In body-centred cubic molybdenum each atom has eight neighbours at about 2.73 Å and six more at 3.15 Å. The roughly half-filled 4d band holds mostly bonding states, so the metal is stiff and expands little on heating. Symmetry leaves one length to find, the lattice constant $a$. "Effects of Heating Mode and Temperature on the Microstructures, Electrical and Optical Properties of Molybdenum Thin Films" (2018, doi:10.3390/ma11091634) gives it for sputtered films on glass:

| quantity, as the paper describes it | measured | unit | conditions | method | source |
| --- | --- | --- | --- | --- | --- |
| a: cubic a from (110) peak position, smallest value in the film series | 3.1430 | Å | – | X-ray diffraction; DC sputtered on soda-lime glass at 400 C, then annealed at 400 C; slight … | this paper |
| a: cubic a from (110) peak position, as-deposited film (A-0) | 3.1592 | Å | – | X-ray diffraction; DC sputtered on soda-lime glass at room temperature, not annealed; tensile … | this paper |
| a: cubic a from (110) peak position, film A-5 | 3.1544 | Å | – | X-ray diffraction; DC sputtered on soda-lime glass at 400 C, not annealed | this paper |
| a: cubic a from (110) peak position, film B-5 | 3.1441 | Å | – | X-ray diffraction; DC sputtered on soda-lime glass at room temperature, annealed at 400 C | this paper |

All four values rest on the (110) peak alone and carry no stated uncertainty. Against the paper's reference of 3.1473 Å, film A-0 is stretched by 0.38 % and A-5 by 0.22 %, while the two films annealed at 400 °C are only about 0.1 % short. These two are the main quantities. The target is a mean miss of 0.5 % or less on them, since processing alone shifts $a$ by that much. The first rung is deliberately crude and may not end the climb, even if it meets the target.

That rung, PBE in VASP with a 300 eV cutoff and an 8×8×8 mesh, gives 3.150 Å, 0.2 % too long. It meets the target but does not count; the next rungs use 600 eV and 16×16×16 points. LDA then gives 3.115 Å, 0.9 % short, its familiar overbinding. PBE's gradient terms should lengthen the bonds:

The input:

```
=== INCAR ===
PREC = Accurate
ENCUT = 600
EDIFF = 1E-7
ISMEAR = 1
SIGMA = 0.1
LREAL = False
LASPH = True
NELM = 80
ALGO = Normal
ISIF = 3
LWAVE = False
LCHARG = False
GGA = PE
IBRION = 2
NSW = 90
EDIFFG = -0.005
=== KPOINTS ===
Automatic mesh
0
Gamma
  16 16 16
=== POSCAR ===
Mo
1.0
   -1.5808923904      1.5808923904      1.5808923904
    1.5808923904     -1.5808923904      1.5808923904
    1.5808923904      1.5808923904     -1.5808923904
  Mo
     1
Direct
     0.0000000000000000    0.0000000000000000    0.0000000000000000
=== PAW datasets ===
Mo_sv (PBE set)
[the cell comes from an earlier relaxation]
```

Command:

```
mpirun -np 1 vasp_std > vasp.out
```

Output ([...] marks what is left out):

```
--- OSZICAR ---
N       E                     dE             d eps       ncg     rms          rms(c)
[...]
DAV:  10    -0.109403565260E+02   -0.88378E-05   -0.12184E-05  3439   0.471E-02    0.731E-03
DAV:  11    -0.109403565409E+02   -0.14927E-07   -0.40998E-07  3814   0.706E-03
   1 F= -.10940357E+02 E0= -.10940560E+02  d E =-.109404E+02
--- OUTCAR ---
The static configuration has the point symmetry O_h .
 Subroutine INISYM returns: Found 48 space group operations
 Found    145 irreducible k-points:
   k-points           NKPTS =    145   k-points in BZ     NKDIM =    145   number of bands    NBANDS=     11
[...]
  in kB       -0.4645416     -0.4645416     -0.4645416     -0.0000000      0.0000000     -0.0000000
  external PRESSURE =      -0.4645416 kB  Pullay stress =       0.0000000 kB
[...]
 VOLUME and BASIS-vectors are now :
  energy-cutoff  :      600.00
  volume of cell :       15.80
      direct lattice vectors                 reciprocal lattice vectors
    -1.580892390  1.580892390  1.580892390     0.000000000  0.316277062  0.316277062
     1.580892390 -1.580892390  1.580892390     0.316277062  0.000000000  0.316277062
     1.580892390  1.580892390 -1.580892390     0.316277062  0.316277062  0.000000000
[...]
 POSITION                                       TOTAL-FORCE (eV/Angst)
      0.00000      0.00000      0.00000         0.000000      0.000000     -0.000000
[...]
  FREE ENERGIE OF THE ION-ELECTRON SYSTEM (eV)
  free  energy   TOTEN  =       -10.9403565409 eV
  energy  without entropy=      -10.9409680484  energy(sigma->0) =      -10.94056038
[...]
 reached required accuracy - stopping structural energy minimisation
[...]
```

It took 19 s of wall time (18 s of CPU time) on 1 MPI rank of AMD EPYC 7R13 (Zen 3), shared host; peak memory 0.13 GiB.

`ISIF = 3` frees the cell. The force vanishes by symmetry, so the stress is the real test, and the remaining −0.46 kB is negligible here. Twice the component 1.58089 Å is $a$ = 3.162 Å, 0.6 % too long: a narrow failure. It also exposes the crude run's success as luck, because its mesh, cutoff and different dataset (Mo, not Mo_sv) together shortened the PBE cell by 0.012 Å. PBEsol, designed for solids, should remove PBE's excess length:

The input, as changes against the previous one (- removed, + added):

```diff
-INCAR: GGA = PE
+INCAR: GGA = PS
-POSCAR: -1.58089 1.58089 1.58089
-POSCAR: 1.58089 -1.58089 1.58089
-POSCAR: 1.58089 1.58089 -1.58089
+POSCAR: -1.56547 1.56547 1.56547
+POSCAR: 1.56547 -1.56547 1.56547
+POSCAR: 1.56547 1.56547 -1.56547
```

Launched with:

```
mpirun -np 1 vasp_std > vasp.out
```

Printed output ([...] marks what is left out):

```
--- OSZICAR ---
   1 F= -.11783363E+02 E0= -.11783539E+02  d E =-.117834E+02
   2 F= -.11783356E+02 E0= -.11783531E+02  d E =0.715318E-05
   3 F= -.11783364E+02 E0= -.11783540E+02  d E =-.108012E-05
--- OUTCAR ---
The static configuration has the point symmetry O_h .
 Subroutine INISYM returns: Found 48 space group operations
 Found    145 irreducible k-points:
   k-points           NKPTS =    145   k-points in BZ     NKDIM =    145   number of bands    NBANDS=     11
[...]
  in kB        0.0070209      0.0070209      0.0070209      0.0000000     -0.0000000      0.0000000
  external PRESSURE =       0.0070209 kB  Pullay stress =       0.0000000 kB
[...]
 VOLUME and BASIS-vectors are now :
  energy-cutoff  :      600.00
  volume of cell :       15.34
      direct lattice vectors                 reciprocal lattice vectors
    -1.565329128  1.565329128  1.565329128     0.000000000  0.319421642  0.319421642
     1.565329128 -1.565329128  1.565329128     0.319421642  0.000000000  0.319421642
     1.565329128  1.565329128 -1.565329128     0.319421642  0.319421642  0.000000000
[...]
 POSITION                                       TOTAL-FORCE (eV/Angst)
     -0.00000      0.00000      0.00000        -0.000000     -0.000000      0.000000
[...]
  FREE ENERGIE OF THE ION-ELECTRON SYSTEM (eV)
  free  energy   TOTEN  =       -11.7833643257 eV
  energy  without entropy=      -11.7838913863  energy(sigma->0) =      -11.78354001
[...]
 reached required accuracy - stopping structural energy minimisation
[...]
```

It took 34 s of wall time (33 s of CPU time) on 1 MPI rank of Intel Xeon Platinum 8175M at 2.50GHz (Skylake/Cascade Lake), shared host; peak memory 0.17 GiB.

The last cell gives 3.131 Å, 0.4 % short, and the climb stops. The PBE and PBEsol relaxations each needed about a minute of CPU time, so cost hardly matters in the choice.

| quantity | unit | measured | PBE, coarse k mesh, 300 eV: value, miss | LDA: value, miss | PBE: value, miss | PBEsol: value, miss |
| --- | --- | --- | --- | --- | --- | --- |
| a, film deposited and annealed 400 °C | Å | 3.1430 | 3.150, +0.007 (+0.2 %) | 3.115, −0.028 (−0.9 %) | 3.162, +0.019 (+0.6 %) | 3.131, −0.012 (−0.4 %) |
| a, as-deposited film A-0 | Å | 3.1592 | 3.150, −0.009 (−0.3 %) | 3.115, −0.044 (−1.4 %) | 3.162, +0.003 (+0.1 %) | 3.131, −0.029 (−0.9 %) |
| a, film A-5 | Å | 3.1544 | 3.150, −0.005 (−0.1 %) | 3.115, −0.039 (−1.2 %) | 3.162, +0.007 (+0.2 %) | 3.131, −0.024 (−0.8 %) |
| a, annealed film B-5 | Å | 3.1441 | 3.150, +0.006 (+0.2 %) | 3.115, −0.029 (−0.9 %) | 3.162, +0.018 (+0.6 %) | 3.131, −0.013 (−0.4 %) |

The choice of films decides this verdict. Over all four, PBE would pass with a mean miss of 0.4 % and PBEsol fail with 0.6 %, but PBE's best matches set an unstrained cell against stretched films. Against the 3.1473 Å reference the two are nearly level, at +0.5 % and −0.5 %; before rounding, PBE would just meet the target there and PBEsol just miss it. The annealed films' slight contraction therefore helps PBEsol. Theory does lend it some support: zero-point and thermal motion, absent from the runs, should lengthen so stiff a lattice by roughly 0.1 to 0.2 %, reducing PBEsol's miss and enlarging PBE's. Spin–orbit coupling, also absent, should matter less.

| quantity | unit | measured | PBE+D3(BJ): value, miss | r2SCAN: value, miss | AM05: value, miss |
| --- | --- | --- | --- | --- | --- |
| a, film deposited and annealed 400 °C | Å | 3.1430 | 3.132, −0.011 (−0.4 %) | 3.154, +0.011 (+0.3 %) | 3.126, −0.017 (−0.6 %) |
| a, as-deposited film A-0 | Å | 3.1592 | 3.132, −0.028 (−0.9 %) | 3.154, −0.006 (−0.2 %) | 3.126, −0.034 (−1.1 %) |
| a, film A-5 | Å | 3.1544 | 3.132, −0.023 (−0.7 %) | 3.154, −0.001 (0.0 %) | 3.126, −0.029 (−0.9 %) |
| a, annealed film B-5 | Å | 3.1441 | 3.132, −0.013 (−0.4 %) | 3.154, +0.009 (+0.3 %) | 3.126, −0.018 (−0.6 %) |

These levels cover every row. On the two main films r2SCAN (0.3 %) and PBE+D3(BJ) (0.4 %) also meet the target, while AM05 (0.6 %) narrowly misses it. Against the same reference r2SCAN lies at +0.2 %, PBE+D3(BJ) at −0.5 % and AM05 at −0.7 %, with LDA at −1.0 % and the crude PBE run at +0.1 %. An RPBE relaxation did not finish in time.

Physically, the film values record processing more than they test functionals. The paper ascribes the stretching to voids and to oxygen or argon impurities, which hotter processing reduces, and the final contraction to high surface mobility. The ideal crystal cannot test this. The paper reports no composition measurement, and the annealing atmosphere, described both as argon and as vacuum, leaves impurity uptake open. If the scan was symmetric, the peak measures only planes parallel to the surface; a larger spacing there can accompany compression within the film. Glass shrinks more than molybdenum on cooling, which would lengthen that spacing, so thermal mismatch does not explain the contraction. Nor is the contraction large: one 0.02° step in $2\theta$ is worth roughly 0.05 % in $a$, and a small misalignment could imitate it. Peaks recorded at several sample tilts would separate stress from a true change of lattice constant.
